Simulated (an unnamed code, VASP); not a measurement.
# One calculation of RbIO3, two programs

INCAR

```
SYSTEM = RbIO3
  ALGO = Fast
  EDIFF = 1E-6
  ENCUT = 520
  GGA = CA
  ISIF = 2
  ISMEAR = 0
  LASPH = .TRUE.
  LCHARG = .TRUE.
  LELF = .TRUE.
  LREAL = .FALSE.
  LVHAR = .TRUE.
  LWAVE = .FALSE.
  NBANDS = 25
  NELM = 100
  PREC = Accurate
  SIGMA = 0.05
```

Contents of KPOINTS:

```
k-points
0
G
  6 6 6
  0 0 0
```

The input POSCAR:

```
RbIO3
1.0
    3.1877289266      1.8404361539      2.6221107206
   -3.1877289266      1.8404361539      2.6221107206
    0.0000000000     -3.6808723078      2.6221107206
Rb I O
1 1 3
Direct
    0.5156429500      0.5156429500      0.5156429500
    0.0010502000      0.0010502000      0.0010502000
    0.0365325900      0.6019416700      0.0365325900
    0.0365325900      0.0365325900      0.6019416700
    0.6019416700      0.0365325900      0.0365325900
```

Input for the unnamed code:

```yaml
crystal:
  lattice:
    - [3.1877289266, 1.8404361539, 2.6221107206]
    - [-3.1877289266, 1.8404361539, 2.6221107206]
    - [0.0, -3.6808723078, 2.6221107206]
  atoms:
    - { symbol: Rb, position: [0.51564295, 0.51564295, 0.51564295] }
    - { symbol: I, position: [0.0010502, 0.0010502, 0.0010502] }
    - { symbol: O, position: [0.03653259, 0.60194167, 0.03653259] }
    - { symbol: O, position: [0.03653259, 0.03653259, 0.60194167] }
    - { symbol: O, position: [0.60194167, 0.03653259, 0.03653259] }
basis:
  ecutwfc: 420
kpoints:
  mp_grid: { grid: [6, 6, 6] }
hamiltonian:
  xc: lda
scf:
  occupations: { method: gaussian, width: 0.05 }
output:
  forces: true
  stress: true
  eigenvalues: true
```

The cell comes from a database or a generator and needn't be the stable form of this composition.

Alike in both runs: task single point; functional LDA; k mesh 6 × 6 × 6; occupations gaussian, width 0.05 eV; no spin polarisation.

|  | VASP | unnamed code |
| --- | --- | --- |
| version | VASP 6.6.1 | unnamed code |
| potentials or method | VASP PAW LDA potentials, release 64 (Rb_sv, I, O) | scalar-relativistic, plane waves, PAW |
| plane-wave cutoff (eV) | 520 | 420 |
| valence electrons in the cell | 34 | 44 |

The unnamed code gave:

- gap on the k mesh at the Fermi level (eV): 2.76
- least direct gap on the mesh (eV): 2.76
- pressure (GPa): -2.1
- largest component of the traceless stress (GPa): 0.17
- rms of the force components (eV/Å): 0.170

Task: Which values does VASP return?

Result: gap on the k mesh at the Fermi level (eV): 2.73; least direct gap on the mesh (eV): 2.73; pressure (GPa): -2.5; largest component of the traceless stress (GPa): 0.01; rms of the force components (eV/Å): 0.131.

Atom by atom the forces differ by 0.043 eV/Å (rms over components). The two sets of potentials don't hold the same shells in valence.

Caveats: spin-orbit coupling is left out, which moves the levels of the heavy elements. A k mesh can miss the band edges.
